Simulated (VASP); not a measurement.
# Ta2CN (P4/mmm) in VASP: a series of runs

The runs below take Ta2CN through single point, with r2SCAN.

Everything below comes from runs of VASP 6.6.1. Logs are shortened: lines on timing, memory, paths and dates and some standing lists are left out, and cuts for length are marked.

### 1 The structure

The structure is tetragonal, space group P4/mmm (No. 123). Conventional cell: a = 3.157 Å, b = 3.157 Å, c = 4.473 Å, α = 90.00°, β = 90.00°, γ = 90.00°. Ta (site symmetry 4/mmm) is surrounded by 4 N at 2.23 Å and 2 C at 2.24 Å. Around Ta (site symmetry 4/mmm) lie 4 C at 2.23 Å and 2 N at 2.24 Å. C (site symmetry 4/mmm) is surrounded by 6 Ta at 2.23 to 2.24 Å. Around N (site symmetry 4/mmm) lie 6 Ta at 2.23 to 2.24 Å.

The cell comes from a database or a generator and needn't be the stable form of this composition.

### 2 Single point, r2SCAN

POSCAR

```
Ta2CN
1.0
    3.1572214522      0.0000000000      0.0000000000
    0.0000000000      3.1572214522      0.0000000000
    0.0000000000      0.0000000000      4.4725097433
Ta C N
2 1 1
Direct
    0.0000000000      0.0000000000      0.0000000000
    0.5000000000      0.5000000000      0.5000000000
    0.0000000000      0.0000000000      0.5000000000
    0.5000000000      0.5000000000      0.0000000000
```

INCAR.step1

```
ALGO = Normal
EDIFF = 1E-4
ENCUT = 520
GGA = PE
ISMEAR = 1
LASPH = True
LCHARG = False
LREAL = False
LWAVE = True
NBANDS = 24
NELM = 80
PREC = Accurate
SIGMA = 0.1
```

INCAR.step2

```
ALGO = Normal
EDIFF = 1E-6
ENCUT = 520
ISIF = 2
ISMEAR = 1
ISTART = 1
LASPH = True
LCHARG = False
LMIXTAU = True
LREAL = False
LWAVE = False
METAGGA = R2SCAN
NBANDS = 24
NELM = 80
PREC = Accurate
SIGMA = 0.1
```

KPOINTS

```
k-points
0
Gamma
  7 7 5
```

Potentials or basis: VASP PAW PBE potentials, release 64 (Ta_pv, C, N).

Command:

```bash
cat potpaw_PBE.64/Ta_pv/POTCAR potpaw_PBE.64/C/POTCAR potpaw_PBE.64/N/POTCAR > POTCAR
cp INCAR.step1 INCAR
mpirun -np 1 vasp_std > vasp.out
cp INCAR.step2 INCAR
mpirun -np 1 vasp_std > vasp.out
```

OUTCAR:

```text
EDIFF = 1E-6
   ENCUT = 520
   ISIF = 2
   ISMEAR = 1
   ISTART = 1
   LASPH = True
   LREAL = False
   METAGGA = R2SCAN
   NELM = 80
   PREC = Accurate

 ion  position               nearest neighbor table
   1  0.000  0.000  0.000-   4 2.23   4 2.23   4 2.23   4 2.23   3 2.24   3 2.24   2 3.16   2 3.16
                             2 3.16   2 3.16   2 3.16   2 3.16   2 3.16   2 3.16
   2  0.500  0.500  0.500-   3 2.23   3 2.23   3 2.23   3 2.23   4 2.24   4 2.24   1 3.16   1 3.16
                             1 3.16   1 3.16   1 3.16   1 3.16   1 3.16   1 3.16
   3  0.000  0.000  0.500-   2 2.23   2 2.23   2 2.23   2 2.23   1 2.24   1 2.24
   4  0.500  0.500  0.000-   1 2.23   1 2.23   1 2.23   1 2.23   2 2.24   2 2.24

  LATTYP: Found a simple tetragonal cell.
 ALAT       =     3.1572214522
 C/A-ratio  =     1.4165967801

  Lattice vectors:

 A1 = (   3.1572214522,   0.0000000000,   0.0000000000)
 A2 = (   0.0000000000,   3.1572214522,   0.0000000000)
 A3 = (   0.0000000000,   0.0000000000,   4.4725097433)

Analysis of symmetry for initial positions (statically):
=====================================================================
 Subroutine PRICEL returns:
 Original cell was already a primitive cell.

 Routine SETGRP: Setting up the symmetry group for a
 simple tetragonal supercell.

 Subroutine GETGRP returns: Found 16 space group operations
 (whereof 16 operations were pure point group operations)
 out of a pool of 16 trial point group operations.

The static configuration has the point symmetry D_4h.

Analysis of symmetry for dynamics (positions and initial velocities):
=====================================================================
 Subroutine PRICEL returns:
 Original cell was already a primitive cell.

 Routine SETGRP: Setting up the symmetry group for a
 simple tetragonal supercell.

 Subroutine GETGRP returns: Found 16 space group operations
 (whereof 16 operations were pure point group operations)
 out of a pool of 16 trial point group operations.

The dynamic configuration has the point symmetry D_4h.

 Subroutine INISYM returns: Found 16 space group operations
 (whereof 16 operations are pure point group operations),
 and found     1 'primitive' translations

----------------------------------------------------------------------------------------

                                     Primitive cell

  volume of cell :      44.5822

  direct lattice vectors                    reciprocal lattice vectors
     3.157221452  0.000000000  0.000000000     0.316734197  0.000000000  0.000000000
     0.000000000  3.157221452  0.000000000     0.000000000  0.316734197  0.000000000
     0.000000000  0.000000000  4.472509743     0.000000000  0.000000000  0.223588110

  length of vectors
     3.157221452  3.157221452  4.472509743     0.316734197  0.316734197  0.223588110

  position of ions in fractional coordinates (direct lattice)
     0.000000000  0.000000000  0.000000000
     0.500000000  0.500000000  0.500000000
     0.000000000  0.000000000  0.500000000
     0.500000000  0.500000000  0.000000000

  ion indices of the primitive-cell ions
   primitive index   ion index
                 1           1
                 2           2
                 3           3
                 4           4

----------------------------------------------------------------------------------------

 KPOINTS: k-points

Automatic generation of k-mesh.
 Grid dimensions read from file:
 generate k-points for:    7    7    5

 Generating k-lattice:

  Cartesian coordinates                     Fractional coordinates (reciprocal lattice)
     0.045247742  0.000000000  0.000000000     0.142857143  0.000000000  0.000000000
     0.000000000  0.045247742  0.000000000     0.000000000  0.142857143  0.000000000
     0.000000000  0.000000000  0.044717622     0.000000000  0.000000000  0.200000000

  Length of vectors
     0.045247742  0.045247742  0.044717622

  Shift w.r.t. Gamma in fractional coordinates (k-lattice)
     0.000000000  0.000000000  0.000000000

 Subroutine IBZKPT returns following result:
 ===========================================

 Found     30 irreducible k-points:

 Following reciprocal coordinates:
            Coordinates               Weight
  0.000000  0.000000  0.000000      1.000000
  0.142857  0.000000  0.000000      4.000000
  0.285714  0.000000  0.000000      4.000000
  0.428571  0.000000  0.000000      4.000000
  0.142857  0.142857  0.000000      4.000000
  0.285714  0.142857  0.000000      8.000000
[... 16 lines left out ...]
  0.285714  0.000000  0.400000      8.000000
  0.428571  0.000000  0.400000      8.000000
 [... further k-points ...]
   k-points           NKPTS =     30   k-points in BZ     NKDIM =     30   number of bands    NBANDS=     24
   number of dos      NEDOS =    301   number of ions     NIONS =      4
   total plane-waves  NPLWV =  20736
   dimension x,y,z NGX =    24 NGY =   24 NGZ =   36
   dimension x,y,z NGXF=    48 NGYF=   48 NGZF=   72
   ions per type =               2   1   1
   NGX,Y,Z   is equivalent  to a cutoff of  12.64, 12.64, 13.38 a.u.
   NGXF,Y,Z  is equivalent  to a cutoff of  25.27, 25.27, 26.76 a.u.
 SYSTEM =  unknown system
   PREC   = accura    normal or accurate (medium, high low for compatibility)
   ISTART =      1    job   : 0-new  1-cont  2-samecut
   ICHARG =      0    charge: 1-file 2-atom 10-const
   ISPIN  =      1    spin polarized calculation?
   LNONCOLLINEAR =      F non collinear calculations
   LSORBIT =      F    spin-orbit coupling
   LASPH  =      T    aspherical Exc in radial PAW
   ENCUT  =  520.0 eV  38.22 Ry    6.18 a.u.   5.87  5.87  8.32*2*pi/ulx,y,z
   NELM   =     80;   NELMIN=  2; NELMDL=  0     # of ELM steps
   EDIFF  = 0.1E-05   stopping-criterion for ELM
   LREAL  =      F    real-space projection
[... 7 lines left out ...]
   TEBEG  =    0.0;   TEEND  =   0.0 temperature during run
   PSTRESS=    0.0 pullay stress
   NELECT =      31.0000    total number of electrons
   NUPDOWN=      -1.0000    fix difference up-down
   EMIN   =  10.00;   EMAX   =-10.00  energy-range for DOS
   EFERMI =   0.00;   METHOD = LEGACY
   ISMEAR =     1;   SIGMA  =   0.10  broadening in eV -4-tet -1-fermi 0-gaus
   EFERMI_NEDOS =   21; number of points for ismear=-14 and -15
   IALGO  =     38    algorithm
   IMIX   =      4    mixing-type and parameters
     AMIX     =   0.40;   BMIX     =  1.00
     AMIX_MAG =   1.60;   BMIX_MAG =  1.00
  volume/ion in A,a.u.               =      11.15        75.21
  Fermi-wavevector in a.u.,A,eV,Ry     =   1.450357  2.740777 28.620339  2.103536
  Thomas-Fermi vector in A             =   2.567978
   LORBIT       =      0    0 simple, 1 ext, 2 COOP (PROOUT), +10 PAW based schemes
   METAGGA = R2SCAN    functional components
   LHFCALC =     F    Hartree Fock is set to
   AEXX    =    0.0000 exact exchange contribution
   IVDW    =     0    specifies the selected vdW correction
   LEPSILON=     F    determine dielectric tensor
   LRPA    =     F    only Hartree local field effects (RPA)
 non-spin polarized calculation
 Methfessel and Paxton  Order N= 1 SIGMA  =   0.10
  energy-cutoff  :      520.00
  volume of cell :       44.58
 maximum number of plane-waves:      1220
 NGX is ok and might be reduce to    24
   NGX = 11   NGY = 11   NGZ = 17

 number of electron      30.9999994 magnetization

 Free energy of the ion-electron system (eV)
  ---------------------------------------------------
  ext. energy  EPLUGINS =         0.00000000
  ---------------------------------------------------
  free energy    TOTEN  =      -119.49914809 eV

  energy without entropy =     -119.49866734  energy(sigma->0) =     -119.49898784

 E-fermi :   8.7478     XC(G=0): -14.1744

 val. band max:        8.7301476293   @ k =   0.2857   0.2857   0.0000
 cond. band min:       8.7734548675   @ k =   0.2857   0.0000   0.2000
 fundamental gap:      0.0433072383
 Fermi energy:         8.7478363912

 k-point     1 :       0.0000    0.0000    0.0000
  band No.  band energies     occupation
      1     -28.8054      2.00000
      2     -28.4305      2.00000
      3     -28.4305      2.00000
      4     -28.1776      2.00000
      5     -28.0871      2.00000
      6     -28.0871      2.00000
[... 16 lines left out ...]
     23      12.4301      0.00000
     24      12.4301      0.00000

 k-point     2 :       0.1429    0.0000    0.0000
  band No.  band energies     occupation
      1     -28.7693      2.00000
      2     -28.4989      2.00000
      3     -28.4128      2.00000
      4     -28.2021      2.00000
      5     -28.1726      2.00000
      6     -28.0859      2.00000
[... 16 lines left out ...]
     23      12.5061      0.00000
     24      12.5092      0.00000

 k-point     3 :       0.2857    0.0000    0.0000
  band No.  band energies     occupation
      1     -28.6715      2.00000
      2     -28.6487      2.00000
      3     -28.3711      2.00000
      4     -28.3608      2.00000
      5     -28.2741      2.00000
      6     -28.0853      2.00000
[... 16 lines left out ...]
     23      13.7982      0.00000
     24      15.4637      0.00000

 k-point     4 :       0.4286    0.0000    0.0000
  band No.  band energies     occupation
      1     -28.7649      2.00000
      2     -28.5422      2.00000
      3     -28.5081      2.00000
      4     -28.3826      2.00000
      5     -28.3348      2.00000
      6     -28.0875      2.00000
[... 16 lines left out ...]
     23      15.9771      0.00000
     24      16.5388      0.00000

 k-point     5 :       0.1429    0.1429    0.0000
  band No.  band energies     occupation
      1     -28.7361      2.00000
      2     -28.4996      2.00000
      3     -28.4686      2.00000
      4     -28.2234      2.00000
      5     -28.1942      2.00000
      6     -28.1382      2.00000
[... 451 lines left out ...]
 k-point    22 :       0.1429    0.0000    0.4000
  band No.  band energies     occupation
      1     -28.6592      2.00000
      2     -28.5300      2.00000
      3     -28.3748      2.00000
      4     -28.3330      2.00000
      5     -28.1575      2.00000
      6     -28.1245      2.00000
[... 16 lines left out ...]
     23      12.7959      0.00000
     24      14.8991      0.00000

 k-point    23 :       0.2857    0.0000    0.4000
  band No.  band energies     occupation
      1     -28.7999      2.00000
      2     -28.6766      2.00000
      3     -28.3507      2.00000
      4     -28.3031      2.00000
      5     -28.1912      2.00000
      6     -28.1051      2.00000
[... 16 lines left out ...]
     23      15.4783      0.00000
     24      15.7663      0.00000

 k-point    24 :       0.4286    0.0000    0.4000
  band No.  band energies     occupation
      1     -28.9263      2.00000
      2     -28.7837      2.00000
      3     -28.3312      2.00000
      4     -28.2703      2.00000
      5     -28.2172      2.00000
      6     -28.0894      2.00000
[... 16 lines left out ...]
     23      15.9760      0.00000
     24      16.4594      0.00000

 [... further k-points ...]
[... 5 lines left out ...]
  --------------------------------------------------------------------------------------
  -------------------------------------------------------------------------------------
  Total       -2.0527389     -2.0527389     -1.6587081      0.0000000     -0.0000000      0.0000000
  in kB      -73.7705306    -73.7705306    -59.6100072      0.0000000     -0.0000000      0.0000000
  external PRESSURE =     -69.0503562 kB  Pullay stress =       0.0000000 kB

 VOLUME and BASIS-vectors are now :
 -----------------------------------------------------------------------------
  energy-cutoff  :      520.00
  volume of cell :       44.58
      direct lattice vectors                 reciprocal lattice vectors
     3.157221452  0.000000000  0.000000000     0.316734197  0.000000000  0.000000000
     0.000000000  3.157221452  0.000000000     0.000000000  0.316734197  0.000000000
     0.000000000  0.000000000  4.472509743     0.000000000  0.000000000  0.223588110

 POSITION                                       TOTAL-FORCE (eV/Angst)
 -----------------------------------------------------------------------------------
      0.00000      0.00000      0.00000         0.000000      0.000000      0.000000
      1.57861      1.57861      2.23625         0.000000      0.000000      0.000000
      0.00000      0.00000      2.23625         0.000000      0.000000      0.000000
      1.57861      1.57861      0.00000         0.000000      0.000000      0.000000
 -----------------------------------------------------------------------------------
    total drift:                                0.000000     -0.000000     -0.000000

  FREE ENERGIE OF THE ION-ELECTRON SYSTEM (eV)
  ---------------------------------------------------
  free  energy   TOTEN  =      -119.4991480902 eV

  energy  without entropy=     -119.4986673358  energy(sigma->0) =     -119.49898784
```

It took 71 s on 1 thread of Intel Xeon 6975P-C, shared host; peak memory 0.18 GiB.

Results:

```yaml
Free_energy: -119.4991 eV
Pressure: -6.9 GPa
Band_gap_on_the_k_mesh: none (metal or under the smearing width)
```

Levels at points of the mesh, in eV from the Fermi level:
| k point | band 12 | band 13 | band 14 | band 15 | band 16 | band 17 | band 18 | band 19 | band 20 | band 21 |
| --- | --- | --- | --- | --- | --- | --- | --- | --- | --- | --- |
| (0.00, 0.00, 0.00) | -4.28 | -2.19 | -1.72 | -1.72 | -1.72 | -1.44 | -1.44 | 0.29 | 0.36 | 2.30 |

Caveat: the PAW data sets were made with another functional, which shifts forces and pressure a little. The run has no spin-orbit coupling, so splittings on Ta are missing.

(Part 1 of 2 ends here.)
